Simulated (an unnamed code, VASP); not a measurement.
# H21C13 (amorphous cis-polybutadiene at 500 K): VASP beside the unnamed code

Aim: how closely do two programs agree when they are given the same cell, functional and k mesh? The cell is taken from a series of runs on this material, whose earlier steps may have relaxed, scaled, displaced or heated it; both programs get it as it stands.

Calculated with the unnamed code; plane waves, with VASP 6.6.1 beside it; PBE with D3(BJ).

### 1. The starting structure

The cell holds 204 atoms: 78 C and 126 H. Cell: a = 12.968 Å, b = 12.968 Å, c = 12.968 Å, α = 90.0°, β = 90.0°, γ = 90.0°. As first built, before any earlier steps moved the atoms or strained the cell (in the runner's words): 3 cis-polybutadiene chains of 6 units placed at random, at 0.81 g/cm^3; overlaps pushed apart, then 20 ps at 800 K with MMFF94 bonds, angles, torsions, charges and radii (Halgren, J. Comput. Chem. 17, 490 (1996)) in harmonic and 12-6 forms; charges of ions scaled by 0.8. Snapshot after 30 ps at 500 K and fixed volume.

### 2. VASP: single point, PBE with D3(BJ), pair 1

With cell and atoms fixed, the geometry can't cause a difference; cores, projectors, grids and the points listed under the comparison can.

Lines of VASP's logs that name or quote its potential files are left out.

File INCAR:

```
SYSTEM = H21C13
PREC = Accurate
ENCUT = 520
EDIFF = 1E-06
NELM = 120
ISMEAR = 0
SIGMA = 0.01
LREAL = Auto
ALGO = Normal
GGA = PE
IVDW = 12
NBANDS = 368
LORBIT = 11
LWAVE = .FALSE.
LCHARG = .FALSE.
ISIF = 2
LASPH = .TRUE.
GGA_COMPAT = .FALSE.
EFERMI = MIDGAP
NCORE = 4
```

File POSCAR:

```
H21C13
1.0
   12.9683200000      0.0000000000      0.0000000000
    0.0000000000     12.9683200000      0.0000000000
    0.0000000000      0.0000000000     12.9683200000
C H
78 126
Direct
    0.9135500000      0.4396500000      0.9947400000
    0.0053900000      0.3860100000      0.0335900000
    0.9860300000      0.3034300000      0.1131600000
    0.9707200000      0.3241000000      0.2126700000
    0.9786100000      0.4212400000      0.2735500000
    0.8727800000      0.4365900000      0.3198700000
    0.8126200000      0.4996500000      0.2450600000
    0.7155900000      0.4849500000      0.2115500000
    0.6454900000      0.4111300000      0.2585400000
    0.5380500000      0.4596700000      0.2786800000
    0.4634600000      0.3883600000      0.3196000000
    0.3726700000      0.3595800000      0.2803100000
    0.3113900000      0.4174400000      0.1981200000
    0.2895500000      0.3539400000      0.1015000000
    0.3293600000      0.4066100000      0.0131400000
    0.3684100000      0.3529800000      0.9318200000
    0.3771600000      0.2443800000      0.9261200000
    0.4720100000      0.1931200000      0.9696700000
    0.5743100000      0.2469800000      0.9643800000
    0.6500600000      0.2347800000      0.0310600000
    0.6448900000      0.1505400000      0.1160400000
    0.7564800000      0.1265900000      0.1531000000
    0.7549700000      0.1457900000      0.2643800000
    0.8032600000      0.0929900000      0.3352400000
    0.8802900000      0.0065400000      0.3239200000
    0.8222500000      0.9027600000      0.3292200000
    0.4156800000      0.9310400000      0.7514700000
    0.5333300000      0.9316500000      0.7545300000
    0.5695900000      0.9554500000      0.6456200000
    0.6018400000      0.0474700000      0.6213800000
[... 168 atom lines left out ...]
    0.7819800000      0.8753800000      0.8465600000
    0.8810000000      0.8888200000      0.0490100000
    0.7703600000      0.8391000000      0.0114600000
    0.8777000000      0.6935600000      0.0272000000
    0.8956400000      0.7175700000      0.8944200000
    0.9863800000      0.7619300000      0.9889400000
```

File KPOINTS:

```
Automatic mesh
0
Gamma
1 1 1
0 0 0
```

PAW data sets: C and H (PBE family, release 64).

Launch:

```
> mpirun -np 16 vasp_gam
```

Numbers of over 12 decimals in the logs are rounded to 6 here.

What it wrote:

```text
[banner, memory and clock lines left out]
running   16 mpi-ranks, on    1 nodes
[...]
LDA part: xc-table for (Slater+PW92), standard interpolation
 POSCAR, INCAR and KPOINTS ok, starting setup
[...]
entering main loop
       N       E                     dE             d eps       ncg     rms          rms(c)
DAV:   1     0.276200716594E+04    0.27620E+04   -0.21167E+05   736   0.107E+03
DAV:   2    -0.893556283103E+03   -0.36556E+04   -0.34488E+04   936   0.252E+02
DAV:   3    -0.126476547013E+04   -0.37121E+03   -0.36766E+03   944   0.801E+01
DAV:   4    -0.127525747400E+04   -0.10492E+02   -0.10461E+02   944   0.155E+01
[...]
DAV:  17    -0.114819652131E+04    0.84336E-05   -0.20643E-05   896   0.913E-03    0.451E-03
DAV:  18    -0.114819651925E+04    0.20623E-05   -0.41962E-06   792   0.430E-03    0.261E-03
DAV:  19    -0.114819651859E+04    0.65820E-06   -0.80019E-07   632   0.231E-03
   1 F= -.11582381E+04 E0= -.11582381E+04  d E =0.000000E+00
```

Hardware: 16 MPI ranks of AMD EPYC 9R45 (Zen 5), shared host.

From OUTCAR (step 2):

```text
  FREE ENERGIE OF THE ION-ELECTRON SYSTEM (eV)
  ---------------------------------------------------
  free  energy   TOTEN  =     -1158.2380784898 eV

  energy  without entropy=    -1158.2380784898  energy(sigma->0) =    -1158.23807849
```

The run ends at a pressure of 3.40 GPa, with forces up to 4.4 eV/Å.

### 3. The unnamed code: single point, PBE with D3(BJ), pair 1

The unnamed code runs on its default PAW (the set named soft_2) files.

The same cell, functional and mesh now go to the unnamed code, which takes its cutoff from its data sets.

File input.yaml:

```yaml
crystal:
  lattice:
    - [12.96832, 0.0, 0.0]
    - [0.0, 12.96832, 0.0]
    - [0.0, 0.0, 12.96832]
  atoms:
    - { symbol: C, position: [0.91355, 0.43965, 0.99474] }
    - { symbol: C, position: [0.00539, 0.38601, 0.03359] }
    - { symbol: C, position: [0.98603, 0.30343, 0.11316] }
    - { symbol: C, position: [0.97072, 0.3241, 0.21267] }
    - { symbol: C, position: [0.97861, 0.42124, 0.27355] }
    - { symbol: C, position: [0.87278, 0.43659, 0.31987] }
    - { symbol: C, position: [0.81262, 0.49965, 0.24506] }
    - { symbol: C, position: [0.71559, 0.48495, 0.21155] }
    - { symbol: C, position: [0.64549, 0.41113, 0.25854] }
    - { symbol: C, position: [0.53805, 0.45967, 0.27868] }
    - { symbol: C, position: [0.46346, 0.38836, 0.3196] }
    - { symbol: C, position: [0.37267, 0.35958, 0.28031] }
    - { symbol: C, position: [0.31139, 0.41744, 0.19812] }
    - { symbol: C, position: [0.28955, 0.35394, 0.1015] }
    - { symbol: C, position: [0.32936, 0.40661, 0.01314] }
    - { symbol: C, position: [0.36841, 0.35298, 0.93182] }
    - { symbol: C, position: [0.37716, 0.24438, 0.92612] }
    - { symbol: C, position: [0.47201, 0.19312, 0.96967] }
    - { symbol: C, position: [0.57431, 0.24698, 0.96438] }
    - { symbol: C, position: [0.65006, 0.23478, 0.03106] }
    - { symbol: C, position: [0.64489, 0.15054, 0.11604] }
    - { symbol: C, position: [0.75648, 0.12659, 0.1531] }
    - { symbol: C, position: [0.75497, 0.14579, 0.26438] }
    - { symbol: C, position: [0.80326, 0.09299, 0.33524] }
    - { symbol: C, position: [0.88029, 0.00654, 0.32392] }
    - { symbol: C, position: [0.82225, 0.90276, 0.32922] }
    - { symbol: H, position: [0.85406, 0.38036, 0.98442] }
    - { symbol: H, position: [0.88742, 0.48889, 0.057] }
    - { symbol: H, position: [0.92361, 0.49463, 0.93503] }
    - { symbol: H, position: [0.06676, 0.43542, 0.05501] }
[... 168 atom lines left out ...]
    - { symbol: H, position: [0.78198, 0.87538, 0.84656] }
    - { symbol: H, position: [0.881, 0.88882, 0.04901] }
    - { symbol: H, position: [0.77036, 0.8391, 0.01146] }
    - { symbol: H, position: [0.8777, 0.69356, 0.0272] }
    - { symbol: H, position: [0.89564, 0.71757, 0.89442] }
    - { symbol: H, position: [0.98638, 0.76193, 0.98894] }
kpoints:
  mp_grid: { grid: [1, 1, 1] }
hamiltonian:
  xc: pbe
  dispersion: d3bj
scf:
  occupations: { method: fixed }
output:
  forces: true
```

Launch:

```
> dft run input.yaml --threads 4 --pin off --max-ram 8192MiB --backend cpu --events-out ev --progress --plain --runs-dir out
```

What it wrote:

```text
Engine: dft, aarch64-unknown-linux-gnu
Pseudopotentials: kind: paw
Pseudopotential: C, paw, valence charge 4, recommended cutoff 420 eV (normal), C.paw
Pseudopotential: H, paw, valence charge 1, recommended cutoff 420 eV (normal), H.paw
Functional definition: PBE
  parameter kappa = 0.804
  parameter beta = 0.066725
  exchange = pbe_x(kappa = kappa, mu = beta*pi^2/3)
  correlation = pbe_c(beta = beta)
Crystal: 204 atoms, lattice volume = 2180.977 Å³
Basis set: ecut = 420 eV, 42691 PW (Γ), exchange–correlation on 180×180×180 points (8 copies of the dense FFT grid, shifted against one another)
Bands: 423, of which v1, the nominal top of the filled ones, is band 219 counted from 1 (218 counted from 0)
Symmetry: 1 space group operations
Space group: P1 (ITA 1), of the structure as read, at distance tolerance 1.3e-4 Å
k-points: 1
Non-local potential: C, projectors of the file, l = 0: 2, l = 1: 2, l = 2: 1
Non-local potential: H, projectors of the file, l = 0: 2, l = 1: 1
PAW form: soft (Blöchl's): semilocal exchange-correlation on the pseudo side does not see the compensation charge
PAW one-centre angular grid: C, 110 points (default); XC on 64 Gauss nodes
PAW one-centre angular grid: H, 110 points (default); XC on 64 Gauss nodes
Initial density: superposition of atomic densities (neutral atoms: chi_scale 0, normalization atom), corrected by the library's trained network
Initial wavefunctions: pseudopotential atomic-orbital guess
Functional: x = pbe(κ = 0.804, μ = 0.219515), c = pbe(β = 0.066725)
SCF iter   1: F=—  HF=-21585.565161 eV  |F-HF|=—  |Δ(HF+E_count)|=         —  Δρ=4.60e-3  dr2=5.70e-1  ethr=1.77e-3  ⟨swp⟩=5.0  Hψ=1320  notcnv=0  defer=200
preconditioner: auto → Resta (q_TF=auto, 2.088 Å⁻¹)  ε∞=2.2  [insulator: Δε(μ)=4.073 eV  Ē_g=15.274 eV  n_scr=340 (ndim 8)  ℏωp=16.6 eV  f_vac=0.263  ε∞_Penn≈2.2]
SCF iter   2: F=—  HF=-21585.507273 eV  |F-HF|=—  |Δ(HF+E_count)|=   5.79e-2  Δρ=2.34e-3  dr2=1.31e-1  ethr=1.30e-4  ⟨swp⟩=3.0  Hψ=594  notcnv=0  defer=202
SCF iter   3: F=—  HF=-21585.535944 eV  |F-HF|=—  |Δ(HF+E_count)|=   2.87e-2  Δρ=9.23e-4  dr2=2.85e-2  ethr=3.00e-5  ⟨swp⟩=3.0  Hψ=417  notcnv=0  defer=63
automatic band count: iteration 3 solves 284 bands in place of 423: the levels show a gap, and the empty bands left out lie too high to hold charge; the band table lists the bands solved (type scf.n_extra_bands for more)
SCF iter   4: F=—  HF=-21585.536535 eV  |F-HF|=—  |Δ(HF+E_count)|=   5.91e-4  Δρ=3.68e-4  dr2=4.59e-3  ethr=6.52e-6  ⟨swp⟩=3.0  Hψ=440  notcnv=0  defer=63
SCF iter   5: F=—  HF=-21585.536899 eV  |F-HF|=—  |Δ(HF+E_count)|=   3.64e-4  Δρ=1.17e-4  dr2=5.21e-4  ethr=1.05e-6  ⟨swp⟩=2.0  Hψ=437  notcnv=0  defer=63
SCF iter   6: F=—  HF=-21585.536926 eV  |F-HF|=—  |Δ(HF+E_count)|=   2.75e-5  Δρ=5.20e-5  dr2=9.46e-5  ethr=1.19e-7  ⟨swp⟩=2.0  Hψ=408  notcnv=0  defer=63
SCF iter   7: F=—  HF=-21585.536948 eV  |F-HF|=—  |Δ(HF+E_count)|=   2.22e-5  Δρ=2.39e-5  dr2=1.75e-5  ethr=2.16e-8  ⟨swp⟩=2.0  Hψ=498  notcnv=0  defer=63
SCF iter   8: F=—  HF=-21585.536940 eV  |F-HF|=—  |Δ(HF+E_count)|=   8.34e-6  Δρ=6.38e-6  dr2=1.35e-6  ethr=4.00e-9  ⟨swp⟩=2.0  Hψ=435  notcnv=0  defer=63
SCF iter   9: F=—  HF=-21585.536939 eV  |F-HF|=—  |Δ(HF+E_count)|=   1.43e-6  Δρ=2.72e-6  dr2=2.73e-7  ethr=3.08e-10  ⟨swp⟩=2.0  Hψ=409  notcnv=0  defer=63
SCF iter  10: F=-21585.536938 eV  HF=-21585.536939 eV  |F-HF|=4.69e-8  |Δ(HF+E_count)|=   1.70e-7  Δρ=1.27e-6  dr2=5.19e-8  ethr=2.28e-11  ⟨swp⟩=4.0  Hψ=882  notcnv=0
SCF 1 converged in 10 iterations: F = -21585.536938 eV  dr2 = 5.19e-8
  greatest PAW one-centre occupation: 0.690 electrons in one spin orbital (limit 2), on the C atom at site 75 (counted from 0), in its partial waves of l = 0
SCF converged after 10 iterations
Free energy (F): -21585.536938 eV
Harris-Foulkes:  -21585.536939 eV  (|F-HF|=4.69e-8)
Internal energy: -21585.536938 eV  (E = F + TS)
E sigma→0 (E₀):  -21585.536938 eV
Fermi energy:    -1.001339 eV
--- Per-component energies (eV) ---
  E_band       = -3273.245240
  E_kinetic    = 8928.597069
  E_local      = -28791.911301  (includes V_loc(G=0)·N_el)
  E_nonlocal   = 2352.848015
  E_hartree    = 10498.993286
  E_xc         = -4906.658325
  E_vxc        = -6131.471808  (∫ρ·V_xc dr)
  E_paw        = -7828.305069  (= ΣΔE_a)
  E_vpaw       = -629.117279  (= ΣTr[D̂ρ^β])
  E_aug_tail   = -0.175688  (compensation charges beyond the density's cutoff)
  E_ewald      = -1828.881931
  E_disp       = -10.042995  (pairwise vdW)
  E_smearing   = -0.000000  (= −TS)
  E_closure    = 0.000000  (closes the sum)
  Σ components = -21585.536938   (vs F -21585.536938, Δ=0.00e0)
--- Forces (eV/Å), atoms counted from 1 ---
  atom   1  C     -1.39617658     0.05329331     1.58190654
  atom   2  C      1.52164852    -2.28252888    -0.91739265
  atom   3  C     -1.01204361     0.43081053    -0.48567026
[...]
atom  40  H     -0.74161986    -1.42334391    -0.85318850
  atom  41  H      0.31027104    -0.03334983    -0.89001831
  atom  42  H      0.73577003     0.48856215     0.22117512
  atom  43  H     -0.37727474    -0.01972985     0.67973337
  atom  44  H      0.17571398    -0.02564954    -0.24113641
  atom  45  H     -0.83464470    -0.74041824     0.00522325
  atom  46  H      0.32901956    -0.61390364    -0.15137854
  atom  47  H     -0.02675126    -1.52296808    -0.11815097
  atom  48  H     -0.34539522     0.01422018     1.17506014
  atom  49  H      0.72549380     0.04932038     0.17302843
  atom  50  H     -0.05877350    -0.78965548    -0.18968100
  atom  51  H      0.17053336     0.24162671    -0.38205825
  atom  52  H      0.88651267     0.02844924     0.66117352
  atom  53  H      0.43007824     0.86603517     1.29308950
  atom  54  H      0.36083560    -0.53765706     0.10284050
  atom  55  H      0.03027001    -0.18029696     1.29616126
  atom  56  H      0.23243248     0.91329640    -1.27459129
  atom  57  H      2.09204643     1.22241130     0.00624848
  atom  58  H     -0.32489589     0.84618158     0.77756370
  atom  59  H      0.25582307     0.34962352    -1.20755715
  atom  60  H      1.11190416     1.39048679    -1.13775787
[...]
atom 197  H      0.30886767    -1.71032231     0.18416430
  atom 198  H      0.19886631    -0.14013800     0.21054819
  atom 199  H     -1.27700129    -0.55547322    -1.57991909
  atom 200  H      0.93710639     0.65382769     1.23473277
  atom 201  H     -2.55318665    -1.11447178     0.98855435
  atom 202  H     -0.11211250    -1.35819063     0.46818669
  atom 203  H     -0.22601061    -0.66553534    -1.53535576
  atom 204  H     -0.23737309    -0.35913048    -0.49399385
  max |Σ_I F_I| component: 1.55e-4 eV/Å
```

Elapsed: 17 s, on 4 threads of Arm Neoverse V2, shared host; peak memory 2.4 GiB.

The column dr2 measures how far the density is from self-consistency, as an energy; F and HF (Harris–Foulkes) agree once it is small.

### 4. Comparison

Known differences besides the potentials themselves: fixed occupations in the unnamed code, narrow Gaussian smearing in VASP; the cutoff is 420 eV in the unnamed code and 520 eV in VASP (PREC = Accurate, projectors in real space). Total energies have different zeros and are not compared.

Both answers:

```
              quantity  unnamed  VASP  difference
gap on the k mesh (eV)   4.020  4.019      +0.001
```

Forces on 9 of the 204 atoms, those with the largest forces and the largest differences (eV/Å; atoms numbered as in POSCAR):

```
atom         unnamed x, y, z            VASP x, y, z
 C16    -0.095, 3.563, 1.004    -0.082, 3.573, 0.983
 C17  -1.772, -2.658, -3.042  -1.769, -2.667, -3.045
 C20   -2.186, -3.412, 0.912   -2.136, -3.408, 0.931
 C28  -1.521, -0.088, -2.993  -1.513, -0.088, -2.978
 C46  -1.410, -0.719, -3.234  -1.403, -0.716, -3.212
 C49    0.930, -0.629, 0.110    0.921, -0.594, 0.086
 C60   -0.670, -1.058, 1.395   -0.648, -1.028, 1.381
 C62    0.530, 2.391, -2.644    0.516, 2.404, -2.630
 C72   -0.515, -3.338, 0.645   -0.509, -3.307, 0.625
```

The forces differ by 13 meV/Å r.m.s., which is 1.2 % of the r.m.s. force of 1.050 eV/Å (both taken over all components). A gap on the mesh is an upper bound, since the band edges may lie between its points.

[end of part 1 of 2]

[Lines on the potential files, build, host, timing and source positions are cut from VASP's logs without a mark.]

[Logs are printed without paths, hosts, clocks, repeated set-up lines and the standing remarks that a program may print on its own settings, such as how far it seeks lower states.]

[Hosts, paths, dates, database ids (printed as entryN), source tags and the programs' standing remarks are cut or masked in the printed files.]

[VASP runs that did not converge can be left out without a line of their own.]

[The MMFF94 radii named for the starting cell were scaled by 0.96; in molecules described by MMFF94, hydrogen bound to N, O or S took a small fixed 12-6 site in their place.]
